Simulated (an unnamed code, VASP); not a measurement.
# WO3 in two plane-wave programs

Aim: how closely do two programs agree when they are given the same cell, functional and k mesh?

Calculated with the unnamed code; plane waves, with VASP 6.6.1 beside it; single point at LDA.

**1. Starting point**

The structure is hexagonal, space group P6_3cm (No. 185). Conventional cell: a = 7.509 Å, b = 7.509 Å, c = 7.744 Å, α = 90.00°, β = 90.00°, γ = 120.00°. Nearest to W lie 6 O at 1.80 to 2.09 Å. Nearest to O lie 2 W at 1.80 to 2.09 Å. Nearest to O lie 2 W at 1.83 to 2.04 Å. Farther neighbours and most contacts between anions are not listed.

**2. VASP: single point, LDA**

A single point gives forces, pressure and levels at one fixed geometry, so differences don't come from the geometry; what else differs is listed under the comparison.

Lines of VASP's logs that name or quote its potential files are left out.

Input file INCAR:

```
SYSTEM = WO3
PREC = Accurate
ENCUT = 520
EDIFF = 1E-07
NELM = 100
ISMEAR = 0
SIGMA = 0.01
LREAL = Auto
ALGO = Fast
GGA = CA
NBANDS = 96
LASPH = .TRUE.
LORBIT = 11
LWAVE = .FALSE.
LCHARG = .FALSE.
KPAR = 4
NCORE = 2
```

Input file POSCAR:

```
WO3
1.0
    7.5094358510      0.0000000000      0.0000000000
   -3.7547179255      6.5033622151      0.0000000000
    0.0000000000      0.0000000000      7.7441220000
W O
6 18
Direct
    0.4770418812      0.4770418812      0.2705211882
    0.5229581188      0.0000000000      0.2705211882
    0.0000000000      0.5229581188      0.2705211882
    0.5229581188      0.5229581188      0.7705211882
    0.4770418812      0.0000000000      0.7705211882
    0.0000000000      0.4770418812      0.7705211882
    0.4978945442      0.4978945442      0.5018634555
    0.5021054558      0.0000000000      0.5018634555
    0.0000000000      0.5021054558      0.5018634555
    0.5021054558      0.5021054558      0.0018634555
    0.4978945442      0.0000000000      0.0018634555
    0.0000000000      0.4978945442      0.0018634555
    0.7853012519      0.2176852820      0.2508081781
    0.4323840301      0.2146987481      0.2508081781
    0.7823147180      0.5676159699      0.2508081781
    0.2146987481      0.4323840301      0.2508081781
    0.5676159699      0.7823147180      0.2508081781
    0.2176852820      0.7853012519      0.2508081781
    0.2146987481      0.7823147180      0.7508081781
    0.5676159699      0.7853012519      0.7508081781
    0.2176852820      0.4323840301      0.7508081781
    0.7853012519      0.5676159699      0.7508081781
    0.4323840301      0.2176852820      0.7508081781
    0.7823147180      0.2146987481      0.7508081781
```

Input file KPOINTS:

```
Automatic mesh
0
Gamma
4 4 3
0 0 0
```

Potentials, in the order of the species: W and O (PBE family, release 64).

On the command line:

```sh
mpirun -np 8 vasp_std
```

Numbers of over 12 decimals in the logs are rounded to 6 here.

The log of the run:

```text
[banner, memory and clock lines left out]
running    8 mpi-ranks, on    1 nodes
 distrk:  each k-point on    2 cores,    4 groups
 distr:  one band on    2 cores,    1 groups

 POSCAR found type information on POSCAR W O
 POSCAR found :  2 types and      24 ions
|                                                                             |
|               ----> ADVICE to this user running VASP <----                  |
|                                                                             |
|     You enforced a specific xc type in the INCAR file but a different       |
|     [... a line on the potential file left out ...]
|     I HOPE YOU KNOW WHAT YOU ARE DOING!                                     |
|                                                                             |

 LDA part: xc-table for (Slater(with rela. corr.)+CA(PZ))
 , standard interpolation
 POSCAR, INCAR and KPOINTS ok, starting setup
 FFT: planning ... GRIDC
 FFT: planning ... GRID_SOFT
 FFT: planning ... GRID
 WAVECAR not read
 entering main loop
       N       E                     dE             d eps       ncg     rms          rms(c)
DAV:   1     0.981256311926E+03    0.98126E+03   -0.72862E+04  1536   0.137E+03
DAV:   2    -0.189454454789E+03   -0.11707E+04   -0.11209E+04  1984   0.356E+02
DAV:   3    -0.289436117403E+03   -0.99982E+02   -0.98842E+02  1792   0.107E+02
DAV:   4    -0.291395163239E+03   -0.19590E+01   -0.19506E+01  1864   0.168E+01
DAV:   5    -0.291447332275E+03   -0.52169E-01   -0.52132E-01  1816   0.243E+00    0.132E+02
RMM:   6    -0.240595413996E+03    0.50852E+02   -0.20738E+02  1624   0.408E+01    0.228E+01
RMM:   7    -0.238629357585E+03    0.19661E+01   -0.18643E+01  1641   0.184E+01    0.415E+01
RMM:   8    -0.238733600393E+03   -0.10424E+00   -0.50010E+00  1792   0.558E+00    0.273E+01
RMM:   9    -0.238634001394E+03    0.99599E-01   -0.69566E-01  1797   0.306E+00    0.231E+01
RMM:  10    -0.238525963231E+03    0.10804E+00   -0.37481E-01  1878   0.158E+00    0.101E+01
RMM:  11    -0.238516000690E+03    0.99625E-02   -0.86242E-02  2037   0.762E-01    0.759E+00
RMM:  12    -0.238511933478E+03    0.40672E-02   -0.15234E-02  2043   0.325E-01    0.427E+00
RMM:  13    -0.238506501724E+03    0.54318E-02   -0.94480E-03  1854   0.255E-01    0.140E+00
RMM:  14    -0.238506268376E+03    0.23335E-03   -0.26650E-03  1989   0.132E-01    0.108E+00
RMM:  15    -0.238506177064E+03    0.91312E-04   -0.83868E-04  2080   0.774E-02    0.190E-01
RMM:  16    -0.238506184026E+03   -0.69611E-05   -0.15932E-04  1928   0.349E-02    0.602E-02
RMM:  17    -0.238506188205E+03   -0.41799E-05   -0.59790E-05  2208   0.184E-02    0.525E-02
RMM:  18    -0.238506188216E+03   -0.10457E-07   -0.50216E-06  1971   0.658E-03    0.290E-02
RMM:  19    -0.238506188273E+03   -0.57440E-07   -0.10915E-06  1741   0.292E-03    0.949E-03
RMM:  20    -0.238506188351E+03   -0.77536E-07   -0.32570E-07  1427   0.174E-03
   1 F= -.23850619E+03 E0= -.23850619E+03  d E =-.675221E-21
```

From OUTCAR (step 2):

```text
ion  position               nearest neighbor table
   1  0.477  0.477  0.271-   7 1.80  16 1.83  14 1.83  15 2.04  17 2.04  10 2.09
   2  0.523  0.000  0.271-   8 1.80  17 1.83  13 1.83  14 2.04  18 2.04  11 2.09
   3  0.000  0.523  0.271-   9 1.80  15 1.83  18 1.83  16 2.04  13 2.04  12 2.09
   4  0.523  0.523  0.771-  10 1.80  22 1.83  20 1.83  21 2.04  23 2.04   7 2.09
   5  0.477  0.000  0.771-  11 1.80  23 1.83  19 1.83  20 2.04  24 2.04   8 2.09
   6  0.000  0.477  0.771-  12 1.80  21 1.83  24 1.83  22 2.04  19 2.04   9 2.09
   7  0.498  0.498  0.502-   1 1.80   4 2.09
   8  0.502  0.000  0.502-   2 1.80   5 2.09
   9  0.000  0.502  0.502-   3 1.80   6 2.09
  10  0.502  0.502  0.002-   4 1.80   1 2.09
  11  0.498  0.000  0.002-   5 1.80   2 2.09
  12  0.000  0.498  0.002-   6 1.80   3 2.09
  13  0.785  0.218  0.251-   2 1.83   3 2.04
  14  0.432  0.215  0.251-   1 1.83   2 2.04
  15  0.782  0.568  0.251-   3 1.83   1 2.04
  16  0.215  0.432  0.251-   1 1.83   3 2.04
  17  0.568  0.782  0.251-   2 1.83   1 2.04
  18  0.218  0.785  0.251-   3 1.83   2 2.04
  19  0.215  0.782  0.751-   5 1.83   6 2.04
  20  0.568  0.785  0.751-   4 1.83   5 2.04
  21  0.218  0.432  0.751-   6 1.83   4 2.04
  22  0.785  0.568  0.751-   4 1.83   6 2.04
  23  0.432  0.218  0.751-   5 1.83   4 2.04
  24  0.782  0.215  0.751-   6 1.83   5 2.04

  LATTYP: Found a hexagonal cell.
 ALAT       =     7.5094358510
 C/A-ratio  =     1.0312521678

 Subroutine GETGRP returns: Found 12 space group operations
 (whereof  6 operations were pure point group operations)

The static configuration has the point symmetry C_3v.
 The point group associated with its full space group is C_6v.

 Found      8 irreducible k-points:

   k-points           NKPTS =      8   k-points in BZ     NKDIM =      8   number of bands    NBANDS=     96

   dimension x,y,z NGX =    56 NGY =   56 NGZ =   60
   dimension x,y,z NGXF=   112 NGYF=  112 NGZF=  120

   ENCUT  =  520.0 eV  38.22 Ry    6.18 a.u.  13.96 13.96 14.40*2*pi/ulx,y,z

   NELECT =     144.0000    total number of electrons

 k-points in reciprocal lattice and weights: Automatic mesh
   0.00000000  0.00000000  0.00000000       0.021
   0.25000000  0.00000000  0.00000000       0.125
   0.50000000  0.00000000  0.00000000       0.062
   0.25000000  0.25000000  0.00000000       0.125
   0.00000000  0.00000000  0.33333333       0.042
   0.25000000  0.00000000  0.33333333       0.250
   0.50000000  0.00000000  0.33333333       0.125
   0.25000000  0.25000000  0.33333333       0.250

 average (electrostatic) potential at core
       1 -46.8476       2 -46.8476       3 -46.8476       4 -46.8476       5 -46.8476
       6 -46.8476       7 -74.8032       8 -74.8032       9 -74.8032      10 -74.8032
      11 -74.8032      12 -74.8032      13 -74.6960      14 -74.6960      15 -74.6960
      16 -74.6960      17 -74.6960      18 -74.6960      19 -74.6960      20 -74.6960
      21 -74.6960      22 -74.6960      23 -74.6960      24 -74.6960

 E-fermi :  -0.8389

 k-point     1 :       0.0000    0.0000    0.0000
  band No.  band energies     occupation
    ...
     68      -1.7963      2.00000
     69      -1.7963      2.00000
     70      -0.9235      2.00000
     71      -0.9025      2.00000
     72      -0.9025      2.00000
     73       0.7426      0.00000
     74       0.9327      0.00000
     75       0.9327      0.00000
     76       1.8947      0.00000
     77       1.8947      0.00000
    ...

 k-point     2 :       0.2500    0.0000    0.0000
  band No.  band energies     occupation
    ...
     68      -1.6551      2.00000
     69      -1.6247      2.00000
     70      -1.0575      2.00000
     71      -1.0273      2.00000
     72      -0.9101      2.00000
     73       0.8116      0.00000
     74       1.0345      0.00000
     75       1.0998      0.00000
     76       2.0450      0.00000
     77       2.0649      0.00000
    ...

 k-point     3 :       0.5000    0.0000    0.0000
  band No.  band energies     occupation
    ...
     68      -1.4597      2.00000
     69      -1.4475      2.00000
     70      -1.3944      2.00000
     71      -1.3134      2.00000
     72      -0.9110      2.00000
     73       0.8540      0.00000
     74       1.6678      0.00000
     75       1.7222      0.00000
     76       2.0164      0.00000
     77       2.0571      0.00000
    ...

  Total      -19.1049112    -19.1049112    -15.7141948      0.0000000      0.0000000      0.0000000
  in kB      -80.9353344    -80.9353344    -66.5710295      0.0000000      0.0000000      0.0000000
  external PRESSURE =     -76.1472327 kB  Pullay stress =       0.0000000 kB

  energy-cutoff  :      520.00
  volume of cell :      378.20
      direct lattice vectors                 reciprocal lattice vectors
     7.509435851  0.000000000  0.000000000     0.133165796  0.076883308  0.000000000
    -3.754717926  6.503362215  0.000000000     0.000000000  0.153766616  0.000000000
     0.000000000  0.000000000  7.744122000     0.000000000  0.000000000  0.129130197

 POSITION                                       TOTAL-FORCE (eV/Angst)
 -----------------------------------------------------------------------------------
      1.79116      3.10238      2.09495        -0.002591     -0.004487     -0.006739
      3.92712      0.00000      2.09495         0.005182     -0.000000     -0.006739
     -1.96356      3.40099      2.09495        -0.002591      0.004487     -0.006739
      1.96356      3.40099      5.96701         0.002591      0.004487     -0.006739
      3.58232      0.00000      5.96701        -0.005182     -0.000000     -0.006739
     -1.79116      3.10238      5.96701         0.002591     -0.004487     -0.006739
      1.86945      3.23799      3.88649        -0.000235     -0.000407     -0.001775
      3.77053      0.00000      3.88649         0.000470     -0.000000     -0.001775
     -1.88526      3.26537      3.88649        -0.000235      0.000407     -0.001775
      1.88526      3.26537      0.01443         0.000235      0.000407     -0.001775
      3.73891      0.00000      0.01443        -0.000470     -0.000000     -0.001775
     -1.86945      3.23799      0.01443         0.000235     -0.000407     -0.001775
      5.07982      1.41569      1.94229        -0.002203      0.001236      0.004257
      2.44083      1.39626      1.94229         0.002172      0.001290      0.004257
      3.74350      3.69141      1.94229         0.000031     -0.002526      0.004257
     -0.01121      2.81195      1.94229         0.000031      0.002526      0.004257
      1.32510      5.08768      1.94229        -0.002203     -0.001236      0.004257
     -1.31389      5.10710      1.94229         0.002172     -0.001290      0.004257
     -1.32510      5.08768      5.81435         0.002203     -0.001236      0.004257
      1.31389      5.10710      5.81435        -0.002172     -0.001290      0.004257
      0.01121      2.81195      5.81435        -0.000031      0.002526      0.004257
      3.76593      3.69141      5.81435        -0.000031     -0.002526      0.004257
      2.42961      1.41569      5.81435         0.002203      0.001236      0.004257
      5.06861      1.39626      5.81435        -0.002172      0.001290      0.004257
 -----------------------------------------------------------------------------------
    total drift:                                0.000001      0.000001      0.137568

  FREE ENERGIE OF THE ION-ELECTRON SYSTEM (eV)
  ---------------------------------------------------
  free  energy   TOTEN  =      -238.5061883508 eV

  energy  without entropy=     -238.5061883508  energy(sigma->0) =     -238.50618835

 total charge
# of ion       s       p       d       tot
------------------------------------------
    1        0.688   1.048   4.222   5.958
    2        0.688   1.048   4.222   5.958
    3        0.688   1.048   4.222   5.958
    4        0.688   1.048   4.222   5.958
    5        0.688   1.048   4.222   5.958
    6        0.688   1.048   4.222   5.958
    7        1.558   3.455   0.000   5.014
    8        1.558   3.455   0.000   5.014
    9        1.558   3.455   0.000   5.014
   10        1.558   3.455   0.000   5.014
   11        1.558   3.455   0.000   5.014
   12        1.558   3.455   0.000   5.014
   13        1.557   3.452   0.000   5.010
   14        1.557   3.452   0.000   5.010
   15        1.557   3.452   0.000   5.010
   16        1.557   3.452   0.000   5.010
   17        1.557   3.452   0.000   5.010
   18        1.557   3.452   0.000   5.010
   19        1.557   3.452   0.000   5.010
   20        1.557   3.452   0.000   5.010
   21        1.557   3.452   0.000   5.010
   22        1.557   3.452   0.000   5.010
   23        1.557   3.452   0.000   5.010
   24        1.557   3.452   0.000   5.010
--------------------------------------------------
tot         32.168  68.445  25.334 125.948

[... 3 further parts left out ...]
```

This run has no spin polarisation, so a moment on W, if there is one, isn't seen. The data set W keeps the semicore shell frozen, which is cheaper and a little less accurate.

(Continued in part 2 of 2.)

[Lines on the potential files, build, host, timing and source positions are cut from VASP's logs without a mark.]

[Logs are printed without paths, hosts, clocks, repeated set-up lines and the standing remarks that a program may print on its own settings, such as how far it seeks lower states.]

[Hosts, paths, dates, database ids (printed as entryN), source tags and the programs' standing remarks are cut or masked in the printed files.]
